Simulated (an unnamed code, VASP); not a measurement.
# KCrO2: VASP beside the unnamed code, part 2 of 2

Wanted: the spread between two codes on one cell, functional and k mesh. The cell is taken from a series of runs on this material, whose earlier steps may have relaxed, scaled, displaced or heated it; both programs get it as it stands.

VASP 6.6.1 and the unnamed code.

So far: The starting structure; the unnamed code: single point, PBE0.

In doubt: where a d or f shell is part filled, a hybrid can land on a higher state (step 2), so the values of those runs are not to be relied on.

**3. VASP: single point, PBE0**

Level of this step: PBE0, spin-polarised from a ferromagnetic start; plane waves and PAW (Cr_pv, K_sv, O) (VASP).

The same cell, functional, mesh and smearing now go to VASP, with its own data sets.

Lines of VASP's logs that name or quote its potential files are left out.

The run reads the wave functions of an earlier VASP run, which isn't shown here.

File INCAR:

```
SYSTEM = KCrO2
PREC = Accurate
ENCUT = 520
EDIFF = 1E-06
NELM = 100
ISMEAR = -1
SIGMA = 0.02
LREAL = .FALSE.
ALGO = Normal
LHFCALC = .TRUE.
AEXX = 0.25
GGA = PE
LASPH = .TRUE.
NBANDS = 48
ISPIN = 2
MAGMOM = 2.52 2.52 -0 -0 0 0 0 0
LMAXMIX = 4
PRECFOCK = Fast
LORBIT = 11
LWAVE = .FALSE.
LCHARG = .FALSE.
KPAR = 4
NCORE = 4
ISIF = 2
```

File POSCAR:

```
KCrO2
1.0
    3.0601544397      0.0000000000      0.0000000000
   -1.5300772198      2.6501714843      0.0000000000
    0.0000000000      0.0000000000     11.8625684500
Cr K O
2 2 4
Direct
    0.0000000000      0.0000000000      0.0000000000
    0.0000000000      0.0000000000      0.5000000000
    0.6666666667      0.3333333333      0.7500000000
    0.3333333333      0.6666666667      0.2500000000
    0.3333333333      0.6666666667      0.5854178818
    0.6666666667      0.3333333333      0.4145821182
    0.6666666667      0.3333333333      0.0854178818
    0.3333333333      0.6666666667      0.9145821182
```

File KPOINTS:

```
Automatic mesh
0
Gamma
5 5 2
0 0 0
```

PAW data sets: Cr_pv, K_sv and O (PBE family, release 64).

Command:

```bash
$ mpirun -np 16 vasp_std
```

Numbers of over 12 decimals in the logs are rounded to 6 here.

Output:

```text
[banner, memory and clock lines left out]
running   16 mpi-ranks, on    1 nodes
 distrk:  each k-point on    4 cores,    4 groups
 distr:  one band on    4 cores,    1 groups

 POSCAR found type information on POSCAR CrK O
 POSCAR found :  3 types and       8 ions
 LDA part: xc-table for (Slater+PW92), standard interpolation
 found WAVECAR, reading the header
 POSCAR, INCAR and KPOINTS ok, starting setup
 FFT: planning ... GRIDC
 FFT: planning ... GRID_SOFT
 FFT: planning ... GRID
 reading WAVECAR
 the WAVECAR file was read successfully
 initial charge from wavefunction
 entering main loop
       N       E                     dE             d eps       ncg     rms          rms(c)
DAV:   1    -0.770268915170E+02   -0.77027E+02   -0.19013E+00  1960   0.124E+01    0.487E+00
DAV:   2    -0.769739325511E+02    0.52959E-01   -0.71735E-01  2304   0.665E+00    0.383E+00
DAV:   3    -0.770058538799E+02   -0.31921E-01   -0.12898E-01  2320   0.177E+00    0.254E+00
DAV:   4    -0.769983506650E+02    0.75032E-02   -0.23093E-02  2264   0.146E+00    0.153E+00
DAV:   5    -0.769994312365E+02   -0.10806E-02   -0.68919E-03  2336   0.428E-01    0.917E-01
DAV:   6    -0.769988263652E+02    0.60487E-03   -0.86051E-04  2304   0.334E-01    0.538E-01
DAV:   7    -0.769988631339E+02   -0.36769E-04   -0.39698E-04  2592   0.103E-01    0.314E-01
DAV:   8    -0.769988277299E+02    0.35404E-04   -0.10822E-04  2360   0.103E-01    0.182E-01
DAV:   9    -0.769988299928E+02   -0.22629E-05   -0.33648E-05  2400   0.344E-02    0.108E-01
DAV:  10    -0.769988275662E+02    0.24266E-05   -0.42337E-06  2016   0.222E-02    0.637E-02
DAV:  11    -0.769988277931E+02   -0.22685E-06   -0.19791E-06  1776   0.838E-03
   1 F= -.76998828E+02 E0= -.76998828E+02  d E =-.761972E-12  mag=     6.0000
```

Hardware: 16 MPI ranks of Intel Xeon Platinum 8259CL at 2.50GHz (Skylake/Cascade Lake), shared host.

From OUTCAR (step 3):

```text
ion  position               nearest neighbor table
   1  0.000  0.000  0.000-   7 2.04   8 2.04   8 2.04   7 2.04   7 2.04   8 2.04   3 3.45   4 3.45
                             4 3.45   3 3.45   4 3.45   3 3.45
   2  0.000  0.000  0.500-   5 2.04   6 2.04   5 2.04   6 2.04   6 2.04   5 2.04   3 3.45   4 3.45
                             4 3.45   3 3.45   4 3.45   3 3.45
   3  0.667  0.333  0.750-   5 2.63   8 2.63   5 2.63   8 2.63   5 2.63   8 2.63   1 3.45   2 3.45
                             1 3.45   2 3.45   1 3.45   2 3.45
   4  0.333  0.667  0.250-   6 2.63   7 2.63   6 2.63   7 2.63   6 2.63   7 2.63   1 3.45   2 3.45
                             1 3.45   2 3.45   1 3.45   2 3.45
   5  0.333  0.667  0.585-   2 2.04   2 2.04   2 2.04   3 2.63   3 2.63   3 2.63
   6  0.667  0.333  0.415-   2 2.04   2 2.04   2 2.04   4 2.63   4 2.63   4 2.63
   7  0.667  0.333  0.085-   1 2.04   1 2.04   1 2.04   4 2.63   4 2.63   4 2.63
   8  0.333  0.667  0.915-   1 2.04   1 2.04   1 2.04   3 2.63   3 2.63   3 2.63

  LATTYP: Found a hexagonal cell.
 ALAT       =     3.0601544397
 C/A-ratio  =     3.8764607093

 Subroutine GETGRP returns: Found 24 space group operations
 (whereof 12 operations were pure point group operations)

The static configuration has the point symmetry D_3d.
 The point group associated with its full space group is D_6h.

 Found     10 irreducible k-points:

   k-points           NKPTS =     10   k-points in BZ     NKDIM =     50   number of bands    NBANDS=     48

   dimension x,y,z NGX =    24 NGY =   24 NGZ =   90
   dimension x,y,z NGXF=    48 NGYF=   48 NGZF=  180

   ENCUT  =  520.0 eV  38.22 Ry    6.18 a.u.   5.69  5.69 22.06*2*pi/ulx,y,z

   NELECT =      66.0000    total number of electrons

 k-points in reciprocal lattice and weights: Automatic mesh
   0.00000000  0.00000000  0.00000000       0.020
   0.20000000  0.00000000  0.00000000       0.120
   0.40000000 -0.00000000  0.00000000       0.120
   0.20000000  0.20000000  0.00000000       0.120
   0.40000000  0.20000000  0.00000000       0.120
   0.00000000  0.00000000  0.50000000       0.020
   0.20000000  0.00000000  0.50000000       0.120
   0.40000000 -0.00000000  0.50000000       0.120
   0.20000000  0.20000000  0.50000000       0.120
   0.40000000  0.20000000  0.50000000       0.120

  exchange ACFDT corr.  =         0.00000000  see jH, gK, PRB 81, 115126

 average (electrostatic) potential at core
       1 -65.2917       2 -65.2917       3 -27.4624       4 -27.4624       5 -63.2574
       6 -63.2574       7 -63.2574       8 -63.2574

 E-fermi :   3.3646

 spin component 1
 k-point     1 :       0.0000    0.0000    0.0000
  band No.  band energies     occupation
    ...
     32       1.6122      1.00000
     33       1.6128      1.00000
     34       1.6128      1.00000
     35       2.5753      1.00000
     36       2.7254      1.00000
     37       8.9740      0.00000
     38       9.1225      0.00000
     39       9.1225      0.00000
     40       9.1329      0.00000
     41       9.1329      0.00000
    ...

 k-point     2 :       0.2000    0.0000    0.0000
  band No.  band energies     occupation
    ...
     32       1.9139      1.00000
     33       2.2322      1.00000
     34       2.2439      1.00000
     35       2.7187      1.00000
     36       2.8603      1.00000
     37       8.1761      0.00000
     38       8.5377      0.00000
     39       9.0186      0.00000
     40       9.0792      0.00000
     41      10.3238      0.00000
    ...

 k-point     3 :       0.4000   -0.0000    0.0000
  band No.  band energies     occupation
    ...
     32       1.8610      1.00000
     33       1.9674      1.00000
     34       1.9878      1.00000
     35       2.2655      1.00000
     36       2.3140      1.00000
     37       8.5194      0.00000
     38       8.5204      0.00000
     39       9.0256      0.00000
     40       9.1252      0.00000
     41      10.0390      0.00000
    ...

 k-point     4 :       0.2000    0.2000    0.0000
  band No.  band energies     occupation
    ...
     32       1.7146      1.00000
     33       2.2362      1.00000
     34       2.2577      1.00000
     35       2.5671      1.00000
     36       2.6720      1.00000
     37       8.4909      0.00000
     38       8.5744      0.00000
     39       8.6026      0.00000
     40       8.7942      0.00000
     41      11.1888      0.00000
    ...

 k-point     5 :       0.4000    0.2000    0.0000
  band No.  band energies     occupation
    ...
     32       1.4933      1.00000
     33       2.0946      1.00000
     34       2.1113      1.00000
     35       2.4254      1.00000
     36       2.4940      1.00000
     37       8.6722      0.00000
     38       8.7126      0.00000
     39       8.7325      0.00000
     40       8.7564      0.00000
     41      11.0787      0.00000
    ...

 k-point     6 :       0.0000    0.0000    0.5000
  band No.  band energies     occupation
    ...
     32       1.6128      1.00000
     33       1.6128      1.00000
     34       1.6128      1.00000
     35       2.6661      1.00000
     36       2.6661      1.00000
     37       9.1275      0.00000
     38       9.1275      0.00000
     39       9.1275      0.00000
     40       9.1275      0.00000
     41       9.2748      0.00000
    ...

  Total       -0.3907086     -0.3907086      0.1179761     -0.0000000      0.0000000      0.0000000
  in kB       -6.5068014     -6.5068014      1.9647555     -0.0000000      0.0000000      0.0000000
  external PRESSURE =      -3.6829491 kB  Pullay stress =       0.0000000 kB

  energy-cutoff  :      520.00
  volume of cell :       96.20
      direct lattice vectors                 reciprocal lattice vectors
     3.060154440  0.000000000  0.000000000     0.326780893  0.188667036  0.000000000
    -1.530077220  2.650171484  0.000000000     0.000000000  0.377334073  0.000000000
     0.000000000  0.000000000 11.862568450     0.000000000  0.000000000  0.084298776

 POSITION                                       TOTAL-FORCE (eV/Angst)
 -----------------------------------------------------------------------------------
      0.00000      0.00000      0.00000         0.000000     -0.000000      0.000000
      0.00000      0.00000      5.93128         0.000000     -0.000000      0.000000
      1.53008      0.88339      8.89693         0.000000      0.000000      0.000000
     -0.00000      1.76678      2.96564        -0.000000     -0.000000      0.000000
     -0.00000      1.76678      6.94456         0.000000     -0.000000     -0.182599
      1.53008      0.88339      4.91801        -0.000000     -0.000000      0.182599
      1.53008      0.88339      1.01328        -0.000000     -0.000000     -0.182599
     -0.00000      1.76678     10.84929         0.000000      0.000000      0.182599
 -----------------------------------------------------------------------------------
    total drift:                               -0.000001      0.000001      0.000000

  FREE ENERGIE OF THE ION-ELECTRON SYSTEM (eV)
  ---------------------------------------------------
  free  energy   TOTEN  =       -76.9988277931 eV

  energy  without entropy=      -76.9988277931  energy(sigma->0) =      -76.99882779

 total charge
# of ion       s       p       d       tot
------------------------------------------
    1        0.315   6.329   3.932  10.576
    2        0.315   6.329   3.932  10.576
    3        1.968   5.650   0.055   7.674
    4        1.968   5.650   0.055   7.674
    5        1.556   3.513   0.000   5.069
    6        1.556   3.513   0.000   5.069
    7        1.556   3.513   0.000   5.069
    8        1.556   3.513   0.000   5.069
--------------------------------------------------
tot         10.791  38.011   7.974  56.777

 magnetization (x)
# of ion       s       p       d       tot
------------------------------------------
    1        0.036   0.029   2.844   2.910
    2        0.036   0.029   2.844   2.910
    3        0.000  -0.001   0.000  -0.001
    4        0.000  -0.001   0.000  -0.001
    5       -0.002  -0.007   0.000  -0.009
    6       -0.002  -0.007   0.000  -0.009
    7       -0.002  -0.007   0.000  -0.009
    8       -0.002  -0.007   0.000  -0.009
--------------------------------------------------
tot          0.066   0.029   5.689   5.783

[... 6 further parts left out ...]
```

The run ends at a pressure of -0.37 GPa, with forces up to 0.18 eV/Å.

**4. Differences**

Known differences besides the potentials themselves: exact exchange at q = 0 is treated differently, which shows on coarse meshes; VASP keeps PBE cores, the unnamed code makes them for the functional; the data sets hold 70 valence electrons in the unnamed code (on its default PAW (the set named soft_2) files) and 66 in VASP; the cutoff is 420 eV in the unnamed code and 520 eV in VASP; VASP takes a coarser grid for exact exchange (PRECFOCK = Fast); site moments are counted in spheres of each program's own size. Total energies have different zeros and are not compared.

Compared:

```tsv
quantity	unnamed code	VASP	difference
gap on the k mesh (eV)	5.136	5.141	-0.005
total moment (μB)	6.00	6.00	0.00
moment on Cr1 (μB)	2.52	2.91	-0.39
moment on Cr2 (μB)	2.52	2.91	-0.39
```

A gap on the mesh is an upper bound, since the band edges may lie between its points.

**5. Outcome**

```json
{"difference in gap on the k mesh (single point, PBE0)": "-0.0050 eV"}
```

In words: The difference in gap on the k mesh is -0.0050 eV (single point, PBE0), within the 0.08 eV picked in this series as the mark of a large difference. The data sets hold unlike numbers of valence electrons (70 in the unnamed code and 66 in VASP), so part of the differences may come from the potentials. How closely two codes agree says nothing of how well the functional describes the real material.

[Lines on the potential files, build, host, timing and source positions are cut from VASP's logs without a mark.]

[Logs are printed without paths, hosts, clocks, repeated set-up lines and the standing remarks that a program may print on its own settings, such as how far it seeks lower states.]

[Hosts, paths, dates, database ids (printed as entryN), source tags and the programs' standing remarks are cut or masked in the printed files.]

[VASP runs that did not converge can be left out without a line of their own.]
